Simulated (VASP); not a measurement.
## CrPbO3 with PBEsol + U: from relaxation to properties

How well does PBEsol + U reproduce what experiment finds for CrPbO3? The cell is relaxed first, and properties follow on it. The steps: magnetic order: ferromagnetic, magnetic order: antiferromagnetic, q = (0, 0, 1/2), magnetic order: antiferromagnetic, q = (1/2, 1/2, 1/2), magnetic order: antiferromagnetic, q = (1/2, 1/2, 0), the orders side by side, full relaxation (PBEsol + U), second relaxation, single point with fields (PBEsol + U), bands along the symmetry lines (PBEsol + U), density of states (PBEsol + U), core-level energies (PBEsol + U) and vibrations at Γ (PBEsol + U). The start is a computed cell from the Materials Project.

Calculated with VASP 6.6.1; PBEsol, DFT+U (Cr d 4 eV), spin-polarised from a ferromagnetic start (one magnetic atom a cell); plane waves and PAW (Cr_pv, Pb_d, O), in the first sound run; inputs show where later runs differ.

The experiments to compare with:

For PbCrO3, cubic perovskite (high-pressure synthesised, recovered to ambient), “Unraveling structural, electronic, and magnetic ambiguities in Pb1-deltaCrO3 with an insulating charge-transfer band structure” (2024, arxiv:2410.11649) gives, by XRD Rietveld refinement: lattice constant a (a of stoichiometric PbCrO3) 4.0112 ± 0.0002 Å at 300 K; moment of Cr (ordered Cr moment from earlier neutron diffraction) 2.2 μB [literature value quoted from earlier neutron diffraction; measurement temperature not …].

Report form: the programs' logs are mostly left out.

**1. Set-up**

It takes space group Pm-3m (No. 221, cubic). Conventional cell: a = 3.917 Å, b = 3.917 Å, c = 3.917 Å, α = 90.00°, β = 90.00°, γ = 90.00°. Cr has 6 O at 1.96 Å nearest. Nearest to Pb lie 12 O at 2.77 Å. Nearest to O lie 2 Cr at 1.96 Å and 4 Pb at 2.77 Å. Farther neighbours and most contacts between anions are not listed.

**2. Magnetic order: ferromagnetic**

The properties of a magnet depend on its order, so a few collinear patterns are compared first on the cell as listed, beginning with all moments parallel. PBEsol restores the gradient expansion of exchange and is tuned for the cells of solids. A Hubbard U penalises fractional filling of the localised shell, which semilocal functionals favour.

Input file INCAR:

```
SYSTEM = CrPbO3
PREC = Accurate
ENCUT = 520
EDIFF = 1E-06
NELM = 100
ISMEAR = 0
SIGMA = 0.05
LREAL = .FALSE.
ALGO = Normal
GGA = PS
NBANDS = 32
ISPIN = 2
MAGMOM = 3 0 0 0 0
LDAU = .TRUE.
LDAUTYPE = 2
LDAUL = 2 -1 -1
LDAUU = 4 0 0
LDAUJ = 0 0 0
LDAUPRINT = 1
LASPH = .TRUE.
LMAXMIX = 4
LORBIT = 11
LWAVE = .FALSE.
LCHARG = .FALSE.
KPAR = 8
ISIF = 2
```

Input file POSCAR:

```
CrPbO3
1.0
    3.9170570000      0.0000000000      0.0000000000
    0.0000000000      3.9170570000      0.0000000000
    0.0000000000      0.0000000000      3.9170570000
Cr Pb O
1 1 3
Direct
    0.0000000000      0.0000000000      0.0000000000
    0.5000000000      0.5000000000      0.5000000000
    0.0000000000      0.0000000000      0.5000000000
    0.0000000000      0.5000000000      0.0000000000
    0.5000000000      0.0000000000      0.0000000000
```

Input file KPOINTS:

```
Automatic mesh
0
Gamma
6 6 6
0 0 0
```

PAW data sets: Cr_pv, Pb_d and O (PBE family, release 64).

Command:

```
$ mpirun -np 8 vasp_std
```

The job ended after 20 s (8 MPI ranks of AMD EPYC 7R43, shared host; peak memory 1.7 GiB; 2.4 min of CPU time).

The k-mesh is coarse for a metal. The PAW data sets were made with PBE, which is usual practice but a small mismatch for other functionals. At this level the cell is under a tension of 7.1 GPa, so at these settings it is away from equilibrium.

Numbers from this step:

```yaml
electronic_steps: 18
electrons: 44
bands: 32
irreducible_k_points: 20
symmetry_operations: 48
free_energy_toten: -34.34 eV
energy_at_zero_smearing: -34.34 eV
fermi_energy: 5.925 eV
pressure: -7.071 GPa
moment_of_the_cell_from_the_last_line_of_the_log: 2.023 μB
metallic: yes
```

Spin moment in the PAW sphere by atom:

```csv
atom,spin moment in the PAW sphere (μB)
Cr1,2.52
Pb2,-0.06
O3,-0.16
O4,-0.16
O5,-0.16
```

The run ends ferromagnetic with a largest moment of 2.52 μB, and the mesh shows no gap.

**3. Magnetic order: antiferromagnetic, q = (0, 0, 1/2)**

This step: PBEsol, DFT+U (Cr d 4 eV), spin-polarised from an antiferromagnetic start; plane waves and PAW (Cr_pv, Pb_d, O) (VASP 6.6.1).

System of this step: CrPbO3. It takes space group Pm-3m (No. 221, cubic). The conventional cell has a = 3.917 Å, b = 3.917 Å, c = 3.917 Å, α = 90.00°, β = 90.00°, γ = 90.00°. Nearest to Cr lie 6 O at 1.96 Å. Pb has 12 O at 2.77 Å nearest. Nearest to O lie 2 Cr at 1.96 Å and 4 Pb at 2.77 Å. Nearest to O lie 2 Cr at 1.96 Å and 4 Pb at 2.77 Å. Farther neighbours and most contacts between anions are not listed.

Next, a pattern with opposite moments, which needs a doubled cell; q is given in the reciprocal vectors of the primitive cell.

INCAR: that of step 2 with these lines changed.

```diff
@@ -10,5 +10,5 @@
 GGA = PS
-NBANDS = 32
+NBANDS = 59
 ISPIN = 2
-MAGMOM = 3 0 0 0 0
+MAGMOM = 3 -3 0 0 0 0 0 0 0 0
 LDAU = .TRUE.
```

Input file POSCAR:

```
CrPbO3
1.0
    3.9170570000      0.0000000000      0.0000000000
    0.0000000000      3.9170570000      0.0000000000
    0.0000000000      0.0000000000      7.8341140000
Cr Pb O
2 2 6
Direct
    0.0000000000      0.0000000000      0.0000000000
    0.0000000000      0.0000000000      0.5000000000
    0.5000000000      0.5000000000      0.2500000000
    0.5000000000      0.5000000000      0.7500000000
    0.0000000000      0.0000000000      0.2500000000
    0.0000000000      0.0000000000      0.7500000000
    0.0000000000      0.5000000000      0.0000000000
    0.0000000000      0.5000000000      0.5000000000
    0.5000000000      0.0000000000      0.0000000000
    0.5000000000      0.0000000000      0.5000000000
```

Input file KPOINTS:

```
Automatic mesh
0
Gamma
6 6 3
0 0 0
```

Command:

```
$ mpirun -np 8 vasp_std
```

Elapsed: 88 s, on 8 MPI ranks; peak memory 3 GiB; 11 min of CPU time.

At this level the cell is under a tension of 7.7 GPa, so at these settings it is away from equilibrium.

Numbers from this step:

* electronic steps: 25
* electrons: 88
* bands: 59
* symmetry operations: 16
* free energy (TOTEN): -68.5597 eV
* energy at zero smearing: -68.5552 eV
* Fermi energy: 5.995 eV
* pressure: -7.749 GPa

Spin moment in the PAW sphere by atom:

| atom | spin moment in the PAW sphere (μB) |
| --- | --- |
| Cr1 | 2.48 |
| Cr2 | -2.48 |
| Pb3 | 0.00 |
| Pb4 | 0.00 |
| O5 | 0.00 |
| O6 | 0.00 |
| O7 | -0.12 |
| O8 | 0.12 |
| O9 | -0.12 |
| O10 | 0.12 |

The energy lies +12.4 meV an atom from the first pattern. The run ends antiferromagnetic with a largest moment of 2.48 μB, and the mesh shows no gap.

**4. Magnetic order: antiferromagnetic, q = (1/2, 1/2, 1/2)**

INCAR is that of step 3.

Input file POSCAR:

```
CrPbO3
1.0
    7.8341140000      0.0000000000      0.0000000000
    3.9170570000      3.9170570000      0.0000000000
    3.9170570000      0.0000000000      3.9170570000
Cr Pb O
2 2 6
Direct
    0.0000000000      0.0000000000      0.0000000000
    0.5000000000      0.0000000000      0.0000000000
    0.7500000000      0.5000000000      0.5000000000
    0.2500000000      0.5000000000      0.5000000000
    0.7500000000      0.0000000000      0.5000000000
    0.2500000000      0.0000000000      0.5000000000
    0.7500000000      0.5000000000      0.0000000000
    0.2500000000      0.5000000000      0.0000000000
    0.2500000000      0.0000000000      0.0000000000
    0.7500000000      0.0000000000      0.0000000000
```

Input file KPOINTS:

```
Automatic mesh
0
Gamma
6 6 6
0 0 0
```

Command:

```
$ mpirun -np 8 vasp_std
```

It took 81 s on 8 MPI ranks; peak memory 3.7 GiB; 11 min of CPU time.

At this level the cell is under a tension of 7.3 GPa, so at these settings it is away from equilibrium.

Numbers from this step:

- electronic steps: 18
- irreducible k points: 16
- symmetry operations: 48
- free energy (TOTEN): -68.5062 eV
- energy at zero smearing: -68.4995 eV
- Fermi energy: 5.891 eV
- pressure: -7.263 GPa

Spin moment in the PAW sphere by atom:

```csv
atom,spin moment in the PAW sphere (μB)
Cr1,2.56
Cr2,-2.56
Pb3,0.00
Pb4,0.00
O5,0.00
O6,0.00
O7,0.00
O8,0.00
O9,0.00
O10,0.00
```

The energy lies +18.0 meV an atom from the first pattern. The run ends antiferromagnetic with a largest moment of 2.56 μB, and the mesh shows no gap.

**5. Magnetic order: antiferromagnetic, q = (1/2, 1/2, 0)**

INCAR is that of step 4.

Input file POSCAR:

```
CrPbO3
1.0
    7.8341140000      0.0000000000      0.0000000000
    3.9170570000      3.9170570000      0.0000000000
    0.0000000000      0.0000000000      3.9170570000
Cr Pb O
2 2 6
Direct
    0.0000000000      0.0000000000      0.0000000000
    0.5000000000      0.0000000000      0.0000000000
    0.0000000000      0.5000000000      0.5000000000
    0.5000000000      0.5000000000      0.5000000000
    0.0000000000      0.0000000000      0.5000000000
    0.5000000000      0.0000000000      0.5000000000
    0.7500000000      0.5000000000      0.0000000000
    0.2500000000      0.5000000000      0.0000000000
    0.2500000000      0.0000000000      0.0000000000
    0.7500000000      0.0000000000      0.0000000000
```

KPOINTS is that of step 4.

Command:

```
$ mpirun -np 8 vasp_std
```

The job ended after 2.4 min (8 MPI ranks; peak memory 4.7 GiB).

At this level the cell is under a tension of 7.4 GPa, so at these settings it is away from equilibrium.

This step gave:

| Property | Result |
| --- | --- |
| electronic steps | 22 |
| irreducible k points | 40 |
| symmetry operations | 16 |
| free energy (TOTEN) | -68.5703 eV |
| energy at zero smearing | -68.5672 eV |
| Fermi energy | 5.961 eV |
| pressure | -7.403 GPa |

Spin moment in the PAW sphere by atom:

```csv
atom,spin moment in the PAW sphere (μB)
Cr1,2.55
Cr2,-2.55
Pb3,0.00
Pb4,0.00
O5,-0.19
O6,0.19
O7,0.00
O8,0.00
O9,0.00
O10,0.00
```

The energy lies +11.2 meV an atom from the first pattern. The run ends antiferromagnetic with a largest moment of 2.55 μB, and the mesh shows no gap.

**6. The orders side by side**

This step: collinear orders at PBEsol, DFT+U (Cr d 4 eV); plane waves and PAW (VASP 6.6.1).

No new run; the numbers come from the runs before.

Patterns, by row:

```csv
start,atoms,energy less that of the first (meV/atom),largest site moment (μB),end state
ferromagnetic,5,0,2.52,ferromagnetic
"antiferromagnetic, q = (0, 0, 1/2)",10,12.4,2.48,antiferromagnetic
"antiferromagnetic, q = (1/2, 1/2, 1/2)",10,18,2.56,antiferromagnetic
"antiferromagnetic, q = (1/2, 1/2, 0)",10,11.2,2.55,antiferromagnetic
```

The session goes on in the lowest magnetic state found: ferromagnetic. The next one lies 11.2 meV an atom higher.

**7. Full relaxation (PBEsol + U)**

This step: PBEsol, DFT+U (Cr d 4 eV), spin-polarised from a ferromagnetic start; plane waves and PAW (Cr_pv, Pb_d, O) (VASP 6.6.1).

System of this step: CrPbO3. Symmetry: Pm-3m, No. 221, cubic system. The conventional cell has a = 3.917 Å, b = 3.917 Å, c = 3.917 Å, α = 90.00°, β = 90.00°, γ = 90.00°. Nearest to Cr lie 6 O at 1.96 Å. Nearest to Pb lie 12 O at 2.77 Å. Nearest to O lie 2 Cr at 1.96 Å and 4 Pb at 2.77 Å. Farther neighbours and most contacts between anions are not listed.

The start need not lie at this functional's minimum. ISIF = 3 frees volume, shape and positions, and EDIFFG sets the threshold on forces and stress at which the search stops.

INCAR: that of step 5 with these lines changed.

```diff
@@ -10,5 +10,5 @@
 GGA = PS
-NBANDS = 59
+NBANDS = 32
 ISPIN = 2
-MAGMOM = 3 -3 0 0 0 0 0 0 0 0
+MAGMOM = 2.52 -0.06 -0.16 -0.16 -0.16
 LDAU = .TRUE.
@@ -25,2 +25,5 @@
 KPAR = 8
-ISIF = 2
+IBRION = 2
+NSW = 60
+ISIF = 3
+EDIFFG = -0.01
```

Input file POSCAR:

```
CrPbO3
1.0
    3.9170570000      0.0000000000      0.0000000000
    0.0000000000      3.9170570000      0.0000000000
    0.0000000000      0.0000000000      3.9170570000
Cr Pb O
1 1 3
Direct
    0.0000000000      0.0000000000      0.0000000000
    0.5000000000      0.5000000000      0.5000000000
    0.0000000000      0.0000000000      0.5000000000
    0.0000000000      0.5000000000      0.0000000000
    0.5000000000      0.0000000000      0.0000000000
```

Input file KPOINTS:

```
Automatic mesh
0
Gamma
7 7 7
0 0 0
```

Command:

```
$ mpirun -np 8 vasp_std
```

Elapsed: 38 s, on 8 MPI ranks; peak memory 1.9 GiB; 4.9 min of CPU time.

The magnetic order is the lowest of the few collinear ones that converged above; longer or canted patterns were not tried. Experiment finds antiferromagnetic order in this phase (below 200 K, arxiv:2410.11649), so this ferromagnetic run describes another state. The run keeps the 48 symmetry operations of its start, so it cannot find a distortion of lower symmetry.

The steps of the relaxation:

```csv
step,energy less that of the first step (eV),largest force (eV/Å),pressure (GPa),volume (Å³)
1,0.0000,0.0000,-7.02,60.10
2,-0.0216,0.0000,6.46,55.63
3,-0.0586,0.0000,0.01,57.54
```

```
conventional cell, symmetrised  before  after  change
                         a (Å)   3.917  3.861  -1.4 %
                         b (Å)   3.917  3.861  -1.4 %
                         c (Å)   3.917  3.861  -1.4 %
              volume (Å³/atom)   12.02  11.51  -4.3 %
```

The relaxed structure:

```xyz
5
Lattice="3.8606 0.0000 0.0000 0.0000 3.8606 0.0000 0.0000 0.0000 3.8606" Properties=species:S:1:pos:R:3 pbc="T T T"
Cr    0.0000    0.0000    0.0000
Pb    1.9303    1.9303    1.9303
O     0.0000    0.0000    1.9303
O     0.0000    1.9303    0.0000
O     1.9303    0.0000    0.0000
```

Numbers from this step:

```
electrons                                         : 44
bands                                             : 32
irreducible k points                              : 20
symmetry operations                               : 48
free energy (TOTEN)                               : -34.40 eV
energy at zero smearing                           : -34.40 eV
Fermi energy                                      : 6.521 eV
pressure                                          : 0.01259 GPa
moment of the cell, from the last line of the log : 2.000 μB
SCF cycles over all ionic steps                   : 37
```

Spin moment in the PAW sphere by atom:

```csv
atom,spin moment in the PAW sphere (μB)
Cr1,2.47
Pb2,-0.06
O3,-0.15
O4,-0.15
O5,-0.15
```

It ends with forces that vanish by symmetry and a pressure of 0.01 GPa.

**8. Second relaxation**

The basis stayed that of the start cell while the cell moved. A rerun from the cell reached resets it; the error of the finite cutoff stays.

INCAR is that of step 7.

POSCAR: that of step 7 with these lines changed.

```diff
@@ -2,5 +2,5 @@
 1.0
-    3.9170570000      0.0000000000      0.0000000000
-    0.0000000000      3.9170570000      0.0000000000
-    0.0000000000      0.0000000000      3.9170570000
+    3.8606392452      0.0000000000      0.0000000000
+    0.0000000000      3.8606392452      0.0000000000
+    0.0000000000      0.0000000000      3.8606392452
 Cr Pb O
```

KPOINTS is that of step 7.

Command:

```
$ mpirun -np 8 vasp_std
```

Elapsed: 16 s, on 8 MPI ranks; peak memory 1.7 GiB.

Little changed from the start: no atom moved by 0.005 Å and no cell edge by 0.1 %.

Numbers from this step:

| Property | Result |
| --- | --- |
| free energy (TOTEN) | -34.39 eV |
| energy at zero smearing | -34.39 eV |
| Fermi energy | 6.522 eV |
| pressure | -0.06555 GPa |
| moment of the cell, from the last line of the log | 2 μB |
| SCF cycles over all ionic steps | 17 |

It ends with forces that vanish by symmetry and a pressure of -0.07 GPa. The volume moved by under 0.01 %: the run met its threshold at the first step.

**9. Single point with fields (PBEsol + U)**

A single point on the relaxed cell gives a clean self-consistent state, with density, ELF and potential written out.

INCAR: that of step 8 with these lines changed.

```diff
@@ -23,7 +23,5 @@
 LWAVE = .FALSE.
-LCHARG = .FALSE.
-KPAR = 8
-IBRION = 2
-NSW = 60
-ISIF = 3
-EDIFFG = -0.01
+LCHARG = .TRUE.
+ISIF = 2
+LELF = .TRUE.
+LVHAR = .TRUE.
```

POSCAR is that of step 8.

KPOINTS is that of step 8.

Command:

```
$ mpirun -np 8 vasp_std
```

It took 16 s on 8 MPI ranks; peak memory 0.82 GiB; 2 min of CPU time.

With spin, VASP writes an ELF for each channel.

Numbers from this step:

- electronic steps: 17

Valence electrons inside each PAW sphere by angular momentum. Sphere charges, by row:

| atom | s (e) | p (e) | d (e) | tot (e) |
| --- | --- | --- | --- | --- |
| Cr1 | 0.335 | 6.434 | 3.994 | 10.76 |
| Pb2 | 1.468 | 0.391 | 9.868 | 11.73 |
| O3 | 1.567 | 3.416 | 0 | 4.983 |
| O4 | 1.567 | 3.416 | 0 | 4.983 |
| O5 | 1.567 | 3.416 | 0 | 4.983 |

Spin density in the ac plane at fractional y = 0.000, with atoms of Cr and O within 0.2 Å of it.

Ten even steps from '0' (-0.2 e/Å³) to '9' (3.1 e/Å³), each cell a mean:
```
75200000000136
33100000000123
01100000000011
00000000000000
00000000000000
00000000000000
00000000000000
00000000000000
00000000000000
00000000000000
00000000000000
12100000000112
65200000000135
96100000000037
```
Columns run along a (3.9 Å), rows up along c (3.9 Å). Atoms in or near the plane, at fractional coordinates: Cr at (0.00, 0.00), O at (0.00, 0.50), O at (0.50, 0.00).

Electrostatic potential energy in the ac plane at fractional y = 0.000, with atoms of Cr and O within 0.2 Å of it. With pseudopotentials it is smooth inside the atoms' cores, unlike the true potential.

Ten even steps from '0' (-56 eV) to '9' (4 eV), each cell a mean:
```
00368510168520
12589854689742
56799999999875
88999999999998
57999999999986
02799999999961
10699999999940
01799999999951
35899999999985
88999999999998
67899999999986
23689876799753
00378510278620
00268301058510
```
Columns run along a (3.9 Å; values clipped at the 3rd and 97th percentile), rows up along c (3.9 Å). Atoms in or near the plane, at fractional coordinates: Cr at (0.00, 0.00), O at (0.00, 0.50), O at (0.50, 0.00).

Valence density in the ac plane at fractional y = 0.000, with atoms of Cr and O within 0.2 Å of it. It is the smooth field of the valence electrons, not physical close to the nuclei.

Ten even steps from '0' (0 e/Å³) to '9' (12 e/Å³), each cell a mean:
```
86200245310037
43100112100013
10000000000000
00000000000000
11000000000001
43100000000013
64100000000025
53100000000014
21000000000012
00000000000000
00000000000000
22000011100012
75200134310036
97200256410148
```
Columns run along a (3.9 Å), rows up along c (3.9 Å). Atoms in or near the plane, at fractional coordinates: Cr at (0.00, 0.00), O at (0.00, 0.50), O at (0.50, 0.00).

In this run the pressure is -0.07 GPa, small enough to go on.

[end of part 1 of 2]

[Lines on the potential files, build, host, timing and source positions are cut from VASP's logs without a mark.]

[Logs are printed without paths, hosts, clocks, repeated set-up lines and the standing remarks that a program may print on its own settings, such as how far it seeks lower states.]

[Hosts, paths, dates, database ids (printed as entryN), source tags and the programs' standing remarks are cut or masked in the printed files.]

[A measured line is paired with the nearest computed mode of its activity, which favours agreement.]

[In band tables of VASP the shares of atoms and orbitals are scaled to a sum of 1 inside the atoms' spheres.]
